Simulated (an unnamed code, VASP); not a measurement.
# GeSe: VASP beside the unnamed code

Wanted: the spread between two codes on one cell, functional and k mesh. The structure shown is the start of the unnamed-code relaxation below; VASP solves that cell, so the two are compared at the walk's first step.

Calculated with the unnamed code; plane waves, with VASP 6.6.1 beside it; PBEsol with D3(BJ).

### Step 1. Starting point

It takes space group Pnma (No. 62, orthorhombic). The conventional cell has a = 10.283 Å, b = 3.750 Å, c = 3.972 Å, α = 90.00°, β = 90.00°, γ = 90.00°. Nearest to Ge lie 6 Se at 2.53 to 3.08 Å and 2 Ge at 3.07 Å. Nearest to Se lie 6 Ge at 2.53 to 3.08 Å. Farther neighbours and most contacts between anions are not listed.

### Step 2. The unnamed code: relaxation, PBEsol with D3(BJ)

The unnamed code runs on its PAW soft_1 files.

The two programs are compared at the cell with which this relaxation starts, whose forces are those of its first step.

Contents of input.yaml:

```yaml
crystal:
  lattice:
    - [10.2830209118, 0.0, 0.0]
    - [0.0, 3.7497934654, 0.0]
    - [0.0, 0.0, 3.9724536624]
  atoms:
    - { symbol: Ge, position: [0.1138728578, 0.75, 0.9169737631] }
    - { symbol: Ge, position: [0.6138728578, 0.75, 0.5830262369] }
    - { symbol: Ge, position: [0.3861271422, 0.25, 0.4169737631] }
    - { symbol: Ge, position: [0.8861271422, 0.25, 0.0830262369] }
    - { symbol: Se, position: [0.858211066, 0.75, 0.5106478175] }
    - { symbol: Se, position: [0.358211066, 0.75, -0.0106478175] }
    - { symbol: Se, position: [0.641788934, 0.25, 1.0106478175] }
    - { symbol: Se, position: [0.141788934, 0.25, 0.4893521825] }
kpoints:
  mp_grid: { grid: [4, 8, 8] }
hamiltonian:
  xc: pbesol
  dispersion: d3bj
  pseudopotentials: { kind: paw, paw: { folder: soft_1 }, xc_functional: pbe }
scf:
  occupations: { method: gaussian, width: 0.01 }
output:
  forces: true
  stress: true
  eigenvalues: true
relax:
  adjacent_minimum: "off"
  f_tol: 0.001
  max_steps: 60
  cell: { stress_tol: 0.01, fix: [volume] }
```

The run is started by

```console
$ dft run input.yaml --threads 4 --pin off --max-ram 16384MiB --backend cpu --events-out ev --progress --plain --runs-dir out
```

Numbers of over 12 decimals in the logs are rounded to 6 here.

Output:

```text
Engine: dft, x86_64-unknown-linux-gnu
Pseudopotentials: kind: paw
Pseudopotential: Ge, paw, valence charge 14, recommended cutoff 420 eV (normal), soft_1/Ge.paw
Pseudopotential: Se, paw, valence charge 16, recommended cutoff 420 eV (normal), soft_1/Se.paw
Functional definition: PBEsol
  exchange = pbesol_x
  correlation = pbesol_c
Crystal: 8 atoms, lattice volume = 153.175 Å³
Basis set: ecut = 420 eV, 2975 PW (Γ), exchange–correlation on 144×54×54 points (8 copies of the dense FFT grid, shifted against one another)
Bands: 72, of which v1, the nominal top of the filled ones, is band 60 counted from 1 (59 counted from 0)
Symmetry: 8 space group operations
Space group: Pnma (ITA 62), of the structure as read, at distance tolerance 5.4e-5 Å
k-points: 75 of 256
Non-local potential: Ge, projectors of the file, l = 0: 2, l = 1: 2, l = 2: 3, l = 3: 1
Non-local potential: Se, projectors of the file, l = 0: 2, l = 1: 2, l = 2: 3, l = 3: 1
PAW form: soft (Blöchl's): semilocal exchange-correlation on the pseudo side does not see the compensation charge
PAW frozen core: Ge, regenerated for the run's functional, and the local potential with it (the file was generated under x = pbe(κ = 0.804, μ = 0.219515), c = pbe(β = 0.066725))
PAW frozen core: Se, regenerated for the run's functional, and the local potential with it (the file was generated under x = pbe(κ = 0.804, μ = 0.219515), c = pbe(β = 0.066725))
PAW one-centre angular grid: Ge, 590 points (default); XC on 64 Gauss nodes
PAW one-centre angular grid: Se, 590 points (default); XC on 64 Gauss nodes
Initial density: superposition of atomic densities (chi_scale 0.1, normalization cell, long waves kept (reshape's long-wave potential 0.02 eV rms))
Initial wavefunctions: pseudopotential atomic-orbital guess
Functional: x = pbesol(κ = 0.804, μ = 0.123457), c = pbesol(β = 0.046)
SCF iter   1: F=—  HF=-38716.233968 eV  |F-HF|=—  |Δ(HF+E_count)|=         —  Δρ=3.92e-2  dr2=3.43e0  ethr=3.10e-3  ⟨swp⟩=6.0  Hψ=17745  notcnv=0
preconditioner: auto → Resta (q_TF=auto, 2.620 Å⁻¹)  ε∞=2.8  [insulator: Δε(μ)=0.123 eV  Ē_g=19.893 eV  σ=0.010 eV  W_gap=0.75  n_scr=56 (ndim 8)  ℏωp=26.8 eV  f_vac=0.000  D(μ)=1.40/eV (n_scr^D=4)  ε∞_Penn≈2.8]
SCF iter   2: F=—  HF=-38715.388220 eV  |F-HF|=—  |Δ(HF+E_count)|=   8.46e-1  Δρ=1.90e-2  dr2=7.96e-1  ethr=2.86e-3  ⟨swp⟩=2.0  Hψ=6692  notcnv=0  defer=432
SCF iter   3: F=—  HF=-38715.141352 eV  |F-HF|=—  |Δ(HF+E_count)|=   2.47e-1  Δρ=3.59e-3  dr2=2.49e-2  ethr=6.63e-4  ⟨swp⟩=3.5  Hψ=8517  notcnv=0  defer=432
SCF iter   4: F=—  HF=-38715.126130 eV  |F-HF|=—  |Δ(HF+E_count)|=   1.52e-2  Δρ=1.32e-3  dr2=2.20e-3  ethr=2.08e-5  ⟨swp⟩=3.0  Hψ=8965  notcnv=0  defer=432
SCF iter   5: F=—  HF=-38715.126817 eV  |F-HF|=—  |Δ(HF+E_count)|=   6.87e-4  Δρ=2.87e-4  dr2=1.45e-4  ethr=1.83e-6  ⟨swp⟩=2.0  Hψ=8456  notcnv=0  defer=432
SCF iter   6: F=—  HF=-38715.126790 eV  |F-HF|=—  |Δ(HF+E_count)|=   2.66e-5  Δρ=7.00e-5  dr2=5.84e-6  ethr=1.21e-7  ⟨swp⟩=2.0  Hψ=7969  notcnv=0  defer=432
SCF iter   7: F=—  HF=-38715.126790 eV  |F-HF|=—  |Δ(HF+E_count)|=   4.85e-7  Δρ=1.32e-5  dr2=2.36e-7  ethr=4.86e-9  ⟨swp⟩=2.0  Hψ=9881  notcnv=0  defer=432
SCF iter   8: F=-38715.126789 eV  HF=-38715.126789 eV  |F-HF|=3.51e-8  |Δ(HF+E_count)|=   1.88e-7  Δρ=5.06e-6  dr2=3.43e-8  ethr=8.33e-11  ⟨swp⟩=9.8  Hψ=25629  notcnv=0
SCF 1 converged in 8 iterations: F = -38715.126789 eV  dr2 = 3.43e-8
  greatest PAW one-centre occupation: 1.000 electrons in one spin orbital (limit 2), on the Se atom at site 7 (counted from 0), in its partial waves of l = 2
relax step   1: F+E_penalty+E_count = -38715.12678942 eV  Δ(F+E_penalty+E_count) = +0.000e0 eV  max|allowed force component| = 9.341e-2 eV/Å  Δτ_max = 0.0000 Å  P = +4.965 GPa  Ω = 153.175 Å³  fix = [volume]  reactions: volume +4.965 GPa  (8 SCF iters, dr2 threshold 1.00e-7 eV, accepted)
Basis set: ecut = 420 eV, 2987 PW (Γ), exchange–correlation on 144×54×54 points (8 copies of the dense FFT grid, shifted against one another)
Initial density: handed on by an earlier stage of this run
Initial wavefunctions: those handed on with the density
iter 1 solved again at ethr=3.76e-6 eV; its pass at ethr=3.10e-3 eV (dr2=4.51e-3 eV) is discarded
SCF iter   1: F=—  HF=-38715.128697 eV  |F-HF|=—  |Δ(HF+E_count)|=         —  Δρ=2.59e-3  dr2=4.53e-3  ethr=3.76e-6  ⟨swp⟩=3.7  Hψ=23206  notcnv=0
preconditioner: auto → Resta (q_TF=auto, 2.620 Å⁻¹)  ε∞=3.0  [insulator: Δε(μ)=0.014 eV  Ē_g=19.173 eV  σ=0.010 eV  W_gap=0.63  n_scr=56 (ndim 8)  ℏωp=26.8 eV  f_vac=0.000  D(μ)=1.85/eV (n_scr^D=4)  ε∞_Penn≈3.0]
[...]
Initial wavefunctions: pseudopotential atomic-orbital guess (no wavefunctions were taken with the density)
[...]
SCF iter   4: F=—  HF=-38715.131341 eV  |F-HF|=—  |Δ(HF+E_count)|=  7.28e-11  Δρ=5.85e-8  dr2=4.39e-12  ethr=1.00e-12  ⟨swp⟩=1.7  Hψ=5913  notcnv=0
iter 5 did not close the SCF: its close was put off for the readings that it lacked (scf_convergence_deferred on its scf_iter line)
SCF iter   5: F=-38715.131341 eV  HF=-38715.131341 eV  |F-HF|=2.18e-11  |Δ(HF+E_count)|=    0.00e0  Δρ=2.64e-8  dr2=6.25e-13  ethr=1.00e-12  ⟨swp⟩=1.0  Hψ=5400  notcnv=0
iter 6 did not close the SCF: its close was put off for the readings that it lacked (scf_convergence_deferred on its scf_iter line)
SCF iter   6: F=-38715.131341 eV  HF=-38715.131341 eV  |F-HF|=7.28e-12  |Δ(HF+E_count)|=  7.28e-12  Δρ=7.57e-9  dr2=6.37e-14  ethr=1.00e-12  ⟨swp⟩=1.0  Hψ=5400  notcnv=0
iter 7 did not close the SCF: its close was put off for the readings that it lacked (scf_convergence_deferred on its scf_iter line)
SCF iter   7: F=-38715.131341 eV  HF=-38715.131341 eV  |F-HF|=1.46e-11  |Δ(HF+E_count)|=    0.00e0  Δρ=9.87e-10  dr2=1.49e-15  ethr=1.00e-12  ⟨swp⟩=1.0  Hψ=5400  notcnv=0
iter 8 did not close the SCF: its close was put off for the readings that it lacked (scf_convergence_deferred on its scf_iter line)
SCF iter   8: F=-38715.131341 eV  HF=-38715.131341 eV  |F-HF|=1.46e-11  |Δ(HF+E_count)|=  7.28e-12  Δρ=4.55e-10  dr2=2.72e-16  ethr=1.00e-12  ⟨swp⟩=1.0  Hψ=5400  notcnv=0
SCF iter   9: F=-38715.131341 eV  HF=-38715.131341 eV  |F-HF|=7.28e-12  |Δ(HF+E_count)|=  7.28e-12  Δρ=1.55e-10  dr2=3.08e-17  ethr=1.00e-12  ⟨swp⟩=2.0  Hψ=15122  notcnv=0
SCF 7 converged in 9 iterations: F = -38715.131341 eV  dr2 = 3.08e-17
relax step   7: F+E_penalty+E_count = -38715.13134107 eV  Δ(F+E_penalty+E_count) = +2.522e-6 eV  max|allowed force component| = 8.384e-4 eV/Å  Δτ_max = 0.0000 Å  P = +4.528 GPa  Ω = 153.175 Å³  fix = [volume]  reactions: volume +4.528 GPa  stress off target by 7.57e-3 GPa on what of the cell is left free  SCF on the basis re-selected at this cell (its energy is not comparable with the rows above)  (9 SCF iters)
basis re-selected at this cell: Δ(F+E_penalty+E_count) = +2.522e-6 eV, ΔP = -0.001 GPa vs the last step (what re-selecting the basis moved, of the pressure what is left beyond the Pulay correction that the steps carried, after the strain that the cell walked since its last selection, with what the two solves' SCF thresholds leave and, on support functions, any second-order correction that the steps lacked; it is no m [...]
SCF converged after 9 iterations
Free energy (F): -38715.131341 eV
Harris-Foulkes:  -38715.131341 eV  (|F-HF|=7.28e-12)
Internal energy: -38715.131267 eV  (E = F + TS)
E sigma→0 (E₀):  -38715.131304 eV
Entropy (-TS):   -0.000075 eV (-0.009 meV/atom)
Fermi energy:    11.172145 eV
--- Per-component energies (eV) ---
  E_band       = -1825.911216
  E_kinetic    = 820.954605
  E_local      = -17095.986082  (includes V_loc(G=0)·N_el)
  E_nonlocal   = -550.694504
  E_hartree    = 8757.208732
  E_xc         = -631.222667
  E_vxc        = -632.126437  (∫ρ·V_xc dr)
  E_paw        = -16211.900788  (= ΣΔE_a)
  E_vpaw       = -1882.474832  (= ΣTr[D̂ρ^β])
  E_aug_tail   = -0.001432  (compensation charges beyond the density's cutoff)
  E_ewald      = -13808.341678
  E_disp       = -2.853011  (pairwise vdW)
  E_core_change = 7.705558  (= ΣΔE_core)
  E_smearing   = -0.000075  (= −TS)
  E_closure    = -0.000000  (closes the sum)
  Σ components = -38715.131341   (vs F -38715.131341, Δ=0.00e0)
--- Forces (eV/Å), atoms counted from 1 ---
  atom   1  Ge    -0.00061407    -0.00000000     0.00080617
  atom   2  Ge    -0.00061407     0.00000000    -0.00080617
  atom   3  Ge     0.00061407    -0.00000000     0.00080617
  atom   4  Ge     0.00061407     0.00000000    -0.00080617
  atom   5  Se    -0.00063435    -0.00000000     0.00083844
  atom   6  Se    -0.00063435     0.00000000    -0.00083844
  atom   7  Se     0.00063435    -0.00000000     0.00083844
  atom   8  Se     0.00063435     0.00000000    -0.00083844
  max |Σ_I F_I| component: 2.17e-19 eV/Å
--- Stress (GPa, compression-positive) ---
        4.520804       0.000000       0.000000
        0.000000       4.532430       0.000000
        0.000000       0.000000       4.531886
  P = ⅓ Tr σ = 4.5284 GPa (45.284 kbar)
--- Band table (eV; the first three rows and the last of 75) ---
  k-point 0: bands = [... 56 lower, 9.4283, 9.4615, 10.1179, 10.6040, 10.9840, 14.0040, 14.1331, 14.2393, ... 8 higher]
  k-point 1: bands = [... 56 lower, 9.4941, 9.9178, 9.9710, 10.6370, 10.9704, 13.8023, 14.1286, 14.1737, ... 8 higher]
  k-point 2: bands = [... 56 lower, 9.6189, 9.9291, 10.6050, 10.7700, 11.3365, 12.7554, 12.8579, 13.2961, ... 8 higher]
  k-point 74: bands = [... 56 lower, 9.2377, 9.2377, 9.2377, 9.2377, 13.1967, 13.1967, 13.1967, 13.1967, ... 8 higher]
--- Relaxed structure (6 steps of the walk, 6 accepted, 1 SCFs on fresh bases) ---
  F+E_penalty+E_count = -38715.13134107 eV   max|allowed force component| = 8.384e-4 eV/Å   (the final SCF, on the basis selected at the relaxed cell)
  cell:  # Å, volume = 153.1747 Å³
    - [10.288735, 0, 0]
    - [0, 3.759005, -1.1513146764231e-19]
    - [0, -1.2196789623569156e-19, 3.960519]
  atoms:
    - { symbol: Ge, position: [0.113259, 0.75, 0.921936] }
    - { symbol: Ge, position: [0.613259, 0.75, 0.578064] }
    - { symbol: Ge, position: [0.386741, 0.250000, 0.421936] }
    - { symbol: Ge, position: [0.886741, 0.250000, 0.078064] }
    - { symbol: Se, position: [0.858615, 0.75, 0.510705] }
    - { symbol: Se, position: [0.358615, 0.75, -0.010705] }
    - { symbol: Se, position: [0.641385, 0.250000, 1.010705] }
    - { symbol: Se, position: [0.141385, 0.250000, 0.489295] }
```

Wall time 72 s (4 threads of Intel Xeon Platinum 8488C (Sapphire Rapids), shared host); peak memory 1 GiB.

### Step 3. VASP: single point, PBEsol with D3(BJ), start cell

The same cell, functional, mesh and smearing now go to VASP, with its own data sets.

Lines of VASP's logs that name or quote its potential files are left out.

Contents of INCAR:

```
SYSTEM = GeSe
PREC = Accurate
ENCUT = 410
EDIFF = 1E-06
NELM = 120
ISMEAR = 0
SIGMA = 0.01
LREAL = .FALSE.
ALGO = Normal
GGA = PS
IVDW = 12
NBANDS = 49
LORBIT = 11
LWAVE = .FALSE.
LCHARG = .FALSE.
ISIF = 2
LASPH = .TRUE.
GGA_COMPAT = .FALSE.
KPAR = 2
```

Contents of POSCAR:

```
GeSe
1.0
   10.2830210000      0.0000000000      0.0000000000
    0.0000000000      3.7497930000      0.0000000000
    0.0000000000      0.0000000000      3.9724540000
Ge Se
4 4
Direct
    0.1138728590      0.7500000667      0.9169737397
    0.6138728103      0.7500000667      0.5830262603
    0.3861270924      0.2499999333      0.4169737397
    0.8861271410      0.2499999333      0.0830262603
    0.8582110257      0.7500000667      0.5106478263
    0.3582110744      0.7500000667      0.9893521737
    0.6417889256      0.2499999333      0.0106478263
    0.1417889743      0.2499999333      0.4893521737
```

Contents of KPOINTS:

```
Automatic mesh
0
Gamma
4 8 8
0 0 0
```

Potentials, in the order of the species: Ge_d and Se (PBE family, release 64).

The run is started by

```console
$ mpirun -np 2 vasp_std
```

Output:

```text
[banner, memory and clock lines left out]
running    2 mpi-ranks, on    1 nodes
 distrk:  each k-point on    1 cores,    2 groups
 distr:  one band on    1 cores,    1 groups

 POSCAR found type information on POSCAR GeSe
 POSCAR found :  2 types and       8 ions
|                                                                             |
|               ----> ADVICE to this user running VASP <----                  |
|                                                                             |
|     You enforced a specific xc type in the INCAR file but a different       |
|     [... a line on the potential file left out ...]
|     I HOPE YOU KNOW WHAT YOU ARE DOING!                                     |
|                                                                             |

 LDA part: xc-table for (Slater+PW92), standard interpolation
 POSCAR, INCAR and KPOINTS ok, starting setup
 FFT: planning ... GRIDC
 FFT: planning ... GRID_SOFT
 FFT: planning ... GRID
 WAVECAR not read
 entering main loop
       N       E                     dE             d eps       ncg     rms          rms(c)
DAV:   1     0.841261304658E+03    0.84126E+03   -0.31580E+04  9210   0.331E+03
DAV:   2     0.128413040652E+03   -0.71285E+03   -0.68298E+03  7358   0.881E+02
DAV:   3    -0.249829641612E+02   -0.15340E+03   -0.14666E+03  8457   0.215E+02
DAV:   4    -0.364629053953E+02   -0.11480E+02   -0.11254E+02  8878   0.651E+01
DAV:   5    -0.367921168066E+02   -0.32921E+00   -0.32777E+00  8468   0.117E+01    0.793E+00
DAV:   6    -0.365493587623E+02    0.24276E+00   -0.40934E-01 10311   0.435E+00    0.486E+00
DAV:   7    -0.365122497068E+02    0.37109E-01   -0.23055E-01  9745   0.227E+00    0.609E-01
DAV:   8    -0.365071787940E+02    0.50709E-02   -0.32926E-02  9525   0.152E+00    0.206E-01
DAV:   9    -0.365073681474E+02   -0.18935E-03   -0.30969E-03  8408   0.272E-01    0.633E-02
DAV:  10    -0.365073789067E+02   -0.10759E-04   -0.17768E-04 10270   0.828E-02    0.286E-02
DAV:  11    -0.365073840702E+02   -0.51635E-05   -0.18570E-05  9913   0.413E-02    0.425E-03
DAV:  12    -0.365073840728E+02   -0.25939E-08   -0.14704E-06  5735   0.962E-03
   1 F= -.39359476E+02 E0= -.39359439E+02  d E =-.742366E-04
```

[end of part 1 of 2]

[Lines on the potential files, build, host, timing and source positions are cut from VASP's logs without a mark.]

[Logs are printed without paths, hosts, clocks, repeated set-up lines and the standing remarks that a program may print on its own settings, such as how far it seeks lower states.]

[Hosts, paths, dates, database ids (printed as entryN), source tags and the programs' standing remarks are cut or masked in the printed files.]

[VASP runs that did not converge can be left out without a line of their own.]
